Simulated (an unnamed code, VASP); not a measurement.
# CaMn2Bi2: VASP beside the unnamed code, part 3 of 3

Wanted: the spread between two codes on one cell, functional and k mesh. The structure shown comes from an earlier run, which isn't shown and may have moved the atoms alone.

VASP 6.6.1 and the unnamed code.

So far: Set-up; the unnamed code: elastic constants, PBEsol; VASP: elastic constants, PBEsol.

## (4) Differences

Known differences besides the potentials themselves: VASP starts from the moments at which the unnamed code ended; the data sets hold 70 valence electrons in the unnamed code (on its default PAW (the set named soft_2) files) and 66 in VASP; the cutoff is 420 eV in the unnamed code and 500 eV in VASP; the unnamed code makes its cores anew for this functional, VASP keeps those of its PBE data sets; VASP takes each elastic constant from one size of strain, the unnamed code from those that its log lists. Total energies have different zeros and are not compared.

Compared:

| quantity | unnamed code | VASP | difference |
| --- | --- | --- | --- |
| C11 (GPa) | 65.3 | 62.9 | +3.93 % |
| C22 (GPa) | 65.3 | 62.9 | +3.93 % |
| C33 (GPa) | 71.5 | 71.9 | -0.56 % |
| C12 (GPa) | 25.9 | 24.9 | +4.10 % |
| C13 (GPa) | 32.7 | 32.9 | -0.44 % |
| C23 (GPa) | 32.7 | 32.9 | -0.44 % |
| C44 (GPa) | 20.7 | 21.0 | -1.69 % |
| C55 (GPa) | 20.7 | 21.0 | -1.69 % |
| C66 (GPa) | 19.7 | 19.0 | +3.79 % |

## (5) Summary of results

| Property | Result |
| --- | --- |
| difference in C12 (elastic constants, PBEsol) | 4.1 % |

The difference in C12 is 4.1 % (elastic constants, PBEsol), within the 5 % picked in this series as the mark of a large difference. The data sets hold unlike numbers of valence electrons (70 in the unnamed code and 66 in VASP), so part of the differences may come from the potentials. Such differences can come from data sets, numerical settings and the points named under the comparisons, not from the functional's error against experiment.

What the underlying runs cost (PBEsol, spin-polarised, CaMn2Bi2, 5 atoms, k-mesh 6×6×2), on shared hosts:

| program | run | cutoff | hardware | wall time |
| --- | --- | --- | --- | --- |
| VASP | finite displacements and strains | 500 eV | 2 MPI ranks of Intel Xeon 6975P-C (Granite Rapids) | not given |
| unnamed code | elastic constants | 420 eV | 8 threads of Arm Neoverse V2 | 1.7 min |

[Hosts, paths, dates, database ids (printed as entryN), source tags and the programs' standing remarks are cut or masked in the printed files.]

[VASP runs that did not converge can be left out without a line of their own.]
